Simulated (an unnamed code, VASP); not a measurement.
## CaF2 in two plane-wave programs

One calculation is typed for both programs; each brings its own data sets and cutoff. How far apart do they land? The cell is taken from a series of VASP runs on this material, whose earlier steps may have relaxed, scaled or displaced it; both programs get it as it stands.

Main program and level: unnamed code; plane waves, with VASP 6.6.1 beside it; relaxation of cell and atoms at r2SCAN.

**1. The starting structure**

Symmetry: Fm-3m, No. 225, cubic system. Conventional cell: a = 5.451 Å, b = 5.451 Å, c = 5.451 Å, α = 90.00°, β = 90.00°, γ = 90.00°. Nearest to Ca lie 8 F at 2.36 Å. Nearest to F lie 4 Ca at 2.36 Å. Farther neighbours and most contacts between anions are not listed.

Structure file:

```xyz
3
Lattice="0.0000 2.7257 2.7257 2.7257 0.0000 2.7257 2.7257 2.7257 0.0000" Properties=species:S:1:pos:R:3 pbc="T T T"
Ca    2.7257    2.7257    2.7257
F     4.0886    4.0886    4.0886
F     1.3629    1.3629    1.3629
```

**2. VASP: relaxation of cell and atoms, r2SCAN**

The relaxed volume is the usual yardstick between codes: its relative difference is about their pressure difference at one cell divided by the bulk modulus.

Lines of VASP's logs that name or quote its potential files are left out.

The input, INCAR:

```
SYSTEM = CaF2
PREC = Accurate
ENCUT = 560
EDIFF = 1E-07
NELM = 100
ISMEAR = 0
SIGMA = 0.03
LREAL = .FALSE.
ALGO = Normal
METAGGA = R2SCAN
LASPH = .TRUE.
NBANDS = 18
LORBIT = 11
LWAVE = .FALSE.
LCHARG = .FALSE.
KPAR = 4
IBRION = 2
NSW = 50
ISIF = 3
EDIFFG = -0.002
```

The input, POSCAR:

```
CaF2
1.0
    0.0000000000      2.7257444170      2.7257444170
    2.7257444170      0.0000000000      2.7257444170
    2.7257444170      2.7257444170      0.0000000000
Ca F
1 2
Direct
    0.5000000000      0.5000000000      0.5000000000
    0.7500000000      0.7500000000      0.7500000000
    0.2500000000      0.2500000000      0.2500000000
```

The input, KPOINTS:

```
Automatic mesh
0
Gamma
8 8 8
0 0 0
```

The projector-augmented-wave data sets are Ca_sv and F (PBE family, release 64).

On the command line:

```bash
$ mpirun -np 4 vasp_std
```

Numbers of over 12 decimals in the logs are rounded to 6 here.

The log of the run:

```text
[banner, memory and clock lines left out]
running    4 mpi-ranks, on    1 nodes
 distrk:  each k-point on    1 cores,    4 groups
 distr:  one band on    1 cores,    1 groups

 POSCAR found type information on POSCAR CaF
 POSCAR found :  2 types and       3 ions
|                                                                             |
|               ----> ADVICE to this user running VASP <----                  |
|                                                                             |
|     You enforced a specific xc type in the INCAR file but a different       |
|     [... a line on the potential file left out ...]
|     I HOPE YOU KNOW WHAT YOU ARE DOING!                                     |
|                                                                             |

 LDA part: xc-table for (None), standard interpolation
 POSCAR, INCAR and KPOINTS ok, starting setup
 FFT: planning ... GRIDC
 FFT: planning ... GRID_SOFT
 FFT: planning ... GRID
 WAVECAR not read
 entering main loop
       N       E                     dE             d eps       ncg     rms          rms(c)
DAV:   1     0.228063720100E+03    0.22806E+03   -0.14711E+04  1044   0.147E+03
DAV:   2    -0.196896268723E+02   -0.24775E+03   -0.24094E+03  1226   0.397E+02
DAV:   3    -0.330661982253E+02   -0.13377E+02   -0.13324E+02  1440   0.942E+01
DAV:   4    -0.337616514056E+02   -0.69545E+00   -0.69470E+00  1628   0.119E+01
DAV:   5    -0.337672099592E+02   -0.55586E-02   -0.55581E-02  1366   0.121E+00    0.702E+00
DAV:   6    -0.259239065269E+02    0.78433E+01   -0.27628E+00  1390   0.158E+01    0.302E+00
DAV:   7    -0.259504111180E+02   -0.26505E-01   -0.10642E+00  1164   0.750E+00    0.203E+00
DAV:   8    -0.259882073500E+02   -0.37796E-01   -0.56454E-01  1076   0.617E+00    0.136E+00
DAV:   9    -0.259518191237E+02    0.36388E-01   -0.20816E-01  1104   0.350E+00    0.102E-01
DAV:  10    -0.259520993301E+02   -0.28021E-03   -0.53041E-03  1482   0.746E-01    0.127E-01
DAV:  11    -0.259520350297E+02    0.64300E-04   -0.24082E-03  1070   0.379E-01    0.454E-02
DAV:  12    -0.259519934539E+02    0.41576E-04   -0.20463E-04  1236   0.116E-01    0.479E-03
DAV:  13    -0.259519933467E+02    0.10718E-06   -0.11672E-05  1260   0.282E-02    0.456E-03
DAV:  14    -0.259519927419E+02    0.60479E-06   -0.13417E-06  1206   0.881E-03    0.798E-04
DAV:  15    -0.259519928225E+02   -0.80593E-07   -0.27624E-07  1050   0.377E-03
   1 F= -.25951993E+02 E0= -.25951993E+02  d E =-.259520E+02
 curvature:   0.00 expect dE= 0.000E+00 dE for cont linesearch  0.000E+00
 trial: gam= 0.00000 g(F)=  0.179E-47 g(S)=  0.787E-07 ort = 0.000E+00 (trialstep = 0.100E+01)
 search vector abs. value=  0.788E-07
 reached required accuracy - stopping structural energy minimisation
```

Hardware: 4 MPI ranks of AMD EPYC 7R43 (Zen 3), shared host.

OUTCAR, selected parts (step 2):

```text
ion  position               nearest neighbor table
   1  0.500  0.500  0.500-   3 2.36   3 2.36   3 2.36   2 2.36   3 2.36   2 2.36   2 2.36   2 2.36

  LATTYP: Found a face centered cubic cell.
 ALAT       =     5.4514888340

 Subroutine GETGRP returns: Found 48 space group operations
 (whereof 48 operations were pure point group operations)

The static configuration has the point symmetry O_h .

 Found     29 irreducible k-points:

   k-points           NKPTS =     29   k-points in BZ     NKDIM =     29   number of bands    NBANDS=     18

   dimension x,y,z NGX =    30 NGY =   30 NGZ =   30
   dimension x,y,z NGXF=    60 NGYF=   60 NGZF=   60

   ENCUT  =  560.0 eV  41.16 Ry    6.42 a.u.   7.44  7.44  7.44*2*pi/ulx,y,z

   NELECT =      24.0000    total number of electrons

 k-points in reciprocal lattice and weights: Automatic mesh
   0.00000000  0.00000000  0.00000000       0.002
   0.12500000  0.00000000  0.00000000       0.016
   0.25000000  0.00000000  0.00000000       0.016
   0.37500000  0.00000000  0.00000000       0.016
   0.50000000  0.00000000  0.00000000       0.008
   0.12500000  0.12500000  0.00000000       0.012
   0.25000000  0.12500000  0.00000000       0.047
   0.37500000  0.12500000  0.00000000       0.047
   0.50000000  0.12500000  0.00000000       0.047
[...]
-0.37500000  0.50000000  0.12500000       0.023
  -0.25000000  0.50000000  0.25000000       0.012

 average (electrostatic) potential at core
       1 -49.7084       2 -81.2519       3 -81.2519

 E-fermi :  -1.3569

 k-point     1 :       0.0000    0.0000    0.0000
  band No.  band energies     occupation
    ...
      8      -3.6278      2.00000
      9      -3.6278      2.00000
     10      -1.7699      2.00000
     11      -1.7699      2.00000
     12      -1.7699      2.00000
     13       6.4696      0.00000
     14       8.5158      0.00000
     15       8.5158      0.00000
     16      10.6923      0.00000
     17      10.6923      0.00000
    ...

 k-point     2 :       0.1250    0.0000    0.0000
  band No.  band energies     occupation
    ...
      8      -3.5572      2.00000
      9      -3.5001      2.00000
     10      -1.9454      2.00000
     11      -1.8406      2.00000
     12      -1.8406      2.00000
     13       6.8654      0.00000
     14       8.5447      0.00000
     15       8.5447      0.00000
     16      10.5391      0.00000
     17      10.6508      0.00000
    ...

 k-point     3 :       0.2500    0.0000    0.0000
  band No.  band energies     occupation
    ...
      8      -3.3714      2.00000
      9      -3.1985      2.00000
     10      -2.3172      2.00000
     11      -2.0214      2.00000
     12      -2.0214      2.00000
     13       7.7654      0.00000
     14       8.6143      0.00000
     15       8.6143      0.00000
     16      10.2846      0.00000
     17      10.5511      0.00000
    ...

  Total       -0.0012771     -0.0012771     -0.0012771      0.0000000      0.0000000      0.0000000
  in kB       -0.0505179     -0.0505179     -0.0505179      0.0000000      0.0000000      0.0000000
  external PRESSURE =      -0.0505179 kB  Pullay stress =       0.0000000 kB

  energy-cutoff  :      560.00
  volume of cell :       40.50
      direct lattice vectors                 reciprocal lattice vectors
     0.000000000  2.725744417  2.725744417    -0.183436127  0.183436127  0.183436127
     2.725744417  0.000000000  2.725744417     0.183436127 -0.183436127  0.183436127
     2.725744417  2.725744417  0.000000000     0.183436127  0.183436127 -0.183436127

 POSITION                                       TOTAL-FORCE (eV/Angst)
 -----------------------------------------------------------------------------------
      2.72574      2.72574      2.72574        -0.000000      0.000000      0.000000
      4.08862      4.08862      4.08862         0.000000      0.000000      0.000000
      1.36287      1.36287      1.36287        -0.000000     -0.000000     -0.000000
 -----------------------------------------------------------------------------------
    total drift:                                0.000000     -0.000000      0.000000

  FREE ENERGIE OF THE ION-ELECTRON SYSTEM (eV)
  ---------------------------------------------------
  free  energy   TOTEN  =       -25.9519928225 eV

  energy  without entropy=      -25.9519928225  energy(sigma->0) =      -25.95199282

 reached required accuracy - stopping structural energy minimisation

 total charge
# of ion       s       p       d       tot
------------------------------------------
    1        2.018   5.871   0.198   8.087
    2        1.734   4.419   0.000   6.153
    3        1.734   4.419   0.000   6.153
--------------------------------------------------
tot          5.486  14.709   0.198  20.393

[... 3 further parts left out ...]
```

CONTCAR:

```
CaF2
   1.00000000000000
     0.0000000000000000    2.7257444170000000    2.7257444170000000
     2.7257444170000000    0.0000000000000000    2.7257444170000000
     2.7257444170000000    2.7257444170000000    0.0000000000000000
  Ca              F
     1     2
Direct
     0.5000000000000000    0.5000000000000000    0.5000000000000000
     0.7500000000000000    0.7500000000000000    0.7500000000000000
     0.2500000000000000    0.2500000000000000    0.2500000000000000
```

**3. The unnamed code: relaxation of cell and atoms, r2SCAN**

The unnamed code runs on its default PAW (the set named soft_2) files.

The same cell, functional, mesh and smearing now go to the unnamed code, which takes its cutoff from its data sets.

The input, input.yaml:

```yaml
crystal:
  lattice:
    - [0.0, 2.725744417, 2.725744417]
    - [2.725744417, 0.0, 2.725744417]
    - [2.725744417, 2.725744417, 0.0]
  atoms:
    - { symbol: Ca, position: [0.5, 0.5, 0.5] }
    - { symbol: F, position: [0.75, 0.75, 0.75] }
    - { symbol: F, position: [0.25, 0.25, 0.25] }
hamiltonian:
  xc: r2scan
  pseudopotentials: { kind: paw }
kpoints:
  mp_grid: { grid: [8, 8, 8] }
scf:
  occupations: { method: gaussian, width: 0.03 }
relax:
  f_tol: 0.01
  max_steps: 60
  cell: { stress_tol: 0.05 }
output:
  forces: true
  stress: true
  write_density: true
  write_potential: true
  elf: true
  volumetric_format: npy
```

On the command line:

```bash
$ dft run input.yaml --threads 4 --pin off --max-ram 9216MiB --backend cpu --events-out ev --progress --plain --runs-dir out
```

The log of the run:

```text
Engine: dft, aarch64-unknown-linux-gnu
Pseudopotentials: kind: paw
Pseudopotential: Ca, paw, valence charge 10, recommended cutoff 500 eV (meta_gga), Ca.paw
Pseudopotential: F, paw, valence charge 7, recommended cutoff 500 eV (meta_gga), F.paw
Functional definition: r2SCAN
  parameter k0 = 0.174
  parameter k1 = 0.065
  parameter a1 = 4.9479
  exchange = r2scan_x(k0 = k0, k1 = k1, a1 = a1)
  correlation = r2scan_c
Crystal: 3 atoms, lattice volume = 40.503 Å³
Basis set: ecut = 500 eV, 965 PW (Γ), exchange–correlation on 120×120×120 points (64 copies of the dense FFT grid, shifted against one another)
Bands: 16, of which v1, the nominal top of the filled ones, is band 12 counted from 1 (11 counted from 0)
Symmetry: 48 space group operations
Space group: Fm-3m (ITA 225), of the structure as read, at distance tolerance 3.4e-5 Å
k-points: 29 of 512
Non-local potential: Ca, projectors of the file, l = 0: 3, l = 1: 2, l = 2: 2
Non-local potential: F, projectors of the file, l = 0: 2, l = 1: 2, l = 2: 1
PAW form: soft (Blöchl's): semilocal exchange-correlation on the pseudo side does not see the compensation charge
PAW frozen core: Ca, regenerated for the run's functional (the file was generated under x = pbe(κ = 0.804, μ = 0.219515), c = pbe(β = 0.066725))
PAW frozen core: F, regenerated for the run's functional (the file was generated under x = pbe(κ = 0.804, μ = 0.219515), c = pbe(β = 0.066725))
PAW one-centre angular grid: Ca, 302 points (default); XC on 160 Gauss nodes
PAW one-centre angular grid: F, 302 points (default); XC on 160 Gauss nodes
Initial density: superposition of atomic densities (neutral atoms: chi_scale 0, normalization atom), corrected by the library's trained network
Initial wavefunctions: pseudopotential atomic-orbital guess
Functional: x = r2scan, c = r2scan; τ floored in thin density (d = 2e-4 eV/Å³)
SCF iter   1: F=—  HF=-3448.049129 eV  |F-HF|=—  |Δ(HF+E_count)|=         —  Δρ=1.02e-2  dr2=4.03e-2  dr2_τ=6.99e-2  ethr=1.77e-3  ⟨swp⟩=6.8  Hψ=2874  notcnv=0
preconditioner: auto → none  [insulator: Δε(μ)=8.277 eV  Ē_g=19.808 eV  σ=0.030 eV  W_gap=1.00  n_scr=14 (ndim 8)  ℏωp=27.4 eV  f_vac=0.116  D(μ)=0.00/eV (n_scr^D=0)  ε∞_Penn≈2.9]
SCF iter   2: F=—  HF=-3448.120417 eV  |F-HF|=—  |Δ(HF+E_count)|=   7.13e-2  Δρ=6.30e-3  dr2=5.22e-3  dr2_τ=1.53e-3  ethr=1.68e-4  ⟨swp⟩=3.0  Hψ=1209  notcnv=0
SCF iter   3: F=—  HF=-3448.119182 eV  |F-HF|=—  |Δ(HF+E_count)|=   1.24e-3  Δρ=1.80e-3  dr2=5.00e-4  dr2_τ=1.08e-4  ethr=2.17e-5  ⟨swp⟩=2.0  Hψ=883  notcnv=0
SCF iter   4: F=—  HF=-3448.119132 eV  |F-HF|=—  |Δ(HF+E_count)|=   4.97e-5  Δρ=4.00e-4  dr2=1.74e-5  dr2_τ=7.20e-6  ethr=2.08e-6  ⟨swp⟩=2.0  Hψ=676  notcnv=0
SCF iter   5: F=—  HF=-3448.119137 eV  |F-HF|=—  |Δ(HF+E_count)|=   4.32e-6  Δρ=3.54e-5  dr2=1.39e-7  dr2_τ=4.60e-8  ethr=7.24e-8  ⟨swp⟩=2.0  Hψ=771  notcnv=0
SCF iter   6: F=-3448.119137 eV  HF=-3448.119137 eV  |F-HF|=1.54e-10  |Δ(HF+E_count)|=   1.36e-7  Δρ=2.04e-6  dr2=5.58e-10  dr2_τ=1.44e-10  ethr=4.17e-10  ⟨swp⟩=7.0  Hψ=2458  notcnv=0
SCF 1 converged in 6 iterations: F = -3448.119137 eV  dr2 = 5.58e-10
  greatest PAW one-centre occupation: 0.995 electrons in one spin orbital (limit 2), on the Ca atom at site 0 (counted from 0), in its partial waves of l = 0
relax step   1: F+E_penalty+E_count = -3448.11913678 eV  Δ(F+E_penalty+E_count) = +0.000e0 eV  max|allowed force component| = 3.662e-18 eV/Å  Δτ_max = 0.0000 Å  P = -0.597 GPa  Ω = 40.503 Å³  (6 SCF iters, dr2 threshold 1.00e-7 eV, accepted)
[...]
relax step   2: F+E_penalty+E_count = -3448.11980649 eV  Δ(F+E_penalty+E_count) = -6.697e-4 eV  max|allowed force component| = 3.045e-17 eV/Å  Δτ_max = 0.0000 Å  P = -0.094 GPa  Ω = 40.269 Å³  energy of the carried Pulay correction = +1.642e-4 eV  (4 SCF iters, dr2 threshold 3.00e-7 eV, accepted)
[...]
relax step   3: F+E_penalty+E_count = -3448.11984921 eV  Δ(F+E_penalty+E_count) = -4.272e-5 eV  max|allowed force component| = 3.007e-17 eV/Å  Δτ_max = 0.0000 Å  P = +0.002 GPa  Ω = 40.226 Å³  energy of the carried Pulay correction = +1.946e-4 eV  (4 SCF iters, dr2 threshold 2.19e-8 eV, accepted)
[...]
relax step   4: F+E_penalty+E_count = -3448.11966890 eV  Δ(F+E_penalty+E_count) = +1.803e-4 eV  max|allowed force component| = 3.238e-17 eV/Å  Δτ_max = 0.0000 Å  P = +0.008 GPa  Ω = 40.226 Å³  stress off target by 7.58e-3 GPa  SCF on the basis re-selected at this cell (its energy is not comparable with the rows above)  (4 SCF iters)
basis re-selected at this cell: Δ(F+E_penalty+E_count) = +1.803e-4 eV, ΔP = +0.006 GPa vs the last step (what re-selecting the basis moved, of the pressure what is left beyond the Pulay correction that the steps carried, after the strain that the cell walked since its last selection, with what the two solves' SCF thresholds leave and, on support functions, any second-order correction that the steps lacked; it is no m [...]
SCF converged after 4 iterations
Free energy (F): -3448.119669 eV
Harris-Foulkes:  -3448.119669 eV  (|F-HF|=1.32e-11)
Internal energy: -3448.119669 eV  (E = F + TS)
E sigma→0 (E₀):  -3448.119669 eV
Fermi energy:    6.883787 eV
--- Per-component energies (eV) ---
  E_band       = -206.291921
  E_kinetic    = 697.096508
  E_local      = -1780.164403  (includes V_loc(G=0)·N_el)
  E_nonlocal   = 208.409957
  E_hartree    = 634.580401
  E_xc         = -297.510083
  E_vxc        = -429.500299  (∫ρ·V_xc dr)
  E_paw        = -1269.963714  (= ΣΔE_a)
  E_vpaw       = -200.192275  (= ΣTr[D̂ρ^β])
  E_aug_tail   = 0.002146  (compensation charges beyond the density's cutoff)
  E_vtau       = 28.895712  (kinetic-family band-sum trace: ∫τ·v_τ [+ j·A + Jᵃ·Aᵃ] dr)
  E_ewald      = -1640.287033
  E_core_change = -0.283448  (= ΣΔE_core)
  E_smearing   = -0.000000  (= −TS)
  E_closure    = 0.000000  (closes the sum)
  Σ components = -3448.119669   (vs F -3448.119669, Δ=0.00e0)
--- Forces (eV/Å), atoms counted from 1 ---
  atom   1  Ca     0.00000000    -0.00000000    -0.00000000
  atom   2  F     -0.00000000     0.00000000     0.00000000
  atom   3  F      0.00000000    -0.00000000    -0.00000000
  max |Σ_I F_I| component: 5.78e-18 eV/Å
--- Stress (GPa, compression-positive) ---
        0.007584       0.000000      -0.000000
        0.000000       0.007584       0.000000
       -0.000000       0.000000       0.007584
  P = ⅓ Tr σ = 0.0076 GPa (0.076 kbar)
--- Band table (eV; the first three rows and the last of 29) ---
  k-point 0: bands = [... 8 lower, 0.7326, 2.6067, 2.6067, 2.6067, 10.8999, 12.9102, 12.9102, 15.1345]
  k-point 1: bands = [... 8 lower, 0.8614, 2.4303, 2.5354, 2.5354, 11.2969, 12.9395, 12.9395, 14.9797]
  k-point 2: bands = [... 8 lower, 1.1661, 2.0564, 2.3528, 2.3528, 12.1983, 13.0099, 13.0099, 14.7234]
  k-point 28: bands = [... 8 lower, 1.8139, 1.8139, 2.5959, 2.7725, 11.9912, 13.4875, 13.8074, 13.8074]
--- Relaxed structure (3 steps of the walk, 3 accepted, 1 SCFs on fresh bases) ---
  F+E_penalty+E_count = -3448.11966890 eV   max|allowed force component| = 3.238e-17 eV/Å   (the final SCF, on the basis selected at the relaxed cell)
  cell:  # Å, volume = 40.2259 Å³
    - [0, 2.719517, 2.719517]
    - [2.719517, 0, 2.719517]
    - [2.719517, 2.719517, 0]
  atoms:
    - { symbol: Ca, position: [0.5, 0.5, 0.5] }
    - { symbol: F, position: [0.750000, 0.750000, 0.750000] }
    - { symbol: F, position: [0.25, 0.25, 0.25] }
```

Wall time 3.1 s (4 threads of Arm Neoverse V1, shared host); peak memory 0.43 GiB.

**4. Comparison**

Known differences besides the potentials themselves: VASP keeps PBE cores, the unnamed code makes them for the functional; both relaxations stop at a tolerance, which leaves soft axes loose, and VASP keeps its plane-wave basis; the cutoff is 500 eV in the unnamed code and 560 eV in VASP; the unnamed code adds a Pulay correction to the stress that steers its cell, VASP none. Total energies have different zeros and are not compared.

Compared:

```
                                         quantity  unnamed  VASP  difference
                                      volume (Å³)   40.23  40.50     -0.68 %
edge a after relaxation, in the typed setting (Å)   3.846  3.855     -0.23 %
```

The walks stopped with 0.01 GPa left in the unnamed code and -0.01 GPa in VASP; each walk ends within a tolerance, so the volume difference is uncertain by about these residues over the bulk modulus, most in soft cells.

**5. Outcome**

| Quantity | Value |
| --- | --- |
| difference in volume (relaxation of cell and atoms, r2SCAN) | -0.68 % |

The difference in volume is -0.68 % (relaxation of cell and atoms, r2SCAN), within the 1.2 % picked in this series as the mark of a large difference, as far as the stopping tolerances let one tell. Such differences can come from data sets, numerical settings and the points named under the comparisons, not from the functional's error against experiment.

[Lines on the potential files, build, host, timing and source positions are cut from VASP's logs without a mark.]

[Logs are printed without paths, hosts, clocks, repeated set-up lines and the standing remarks that a program may print on its own settings, such as how far it seeks lower states.]

[Hosts, paths, dates, database ids (printed as entryN), source tags and the programs' standing remarks are cut or masked in the printed files.]
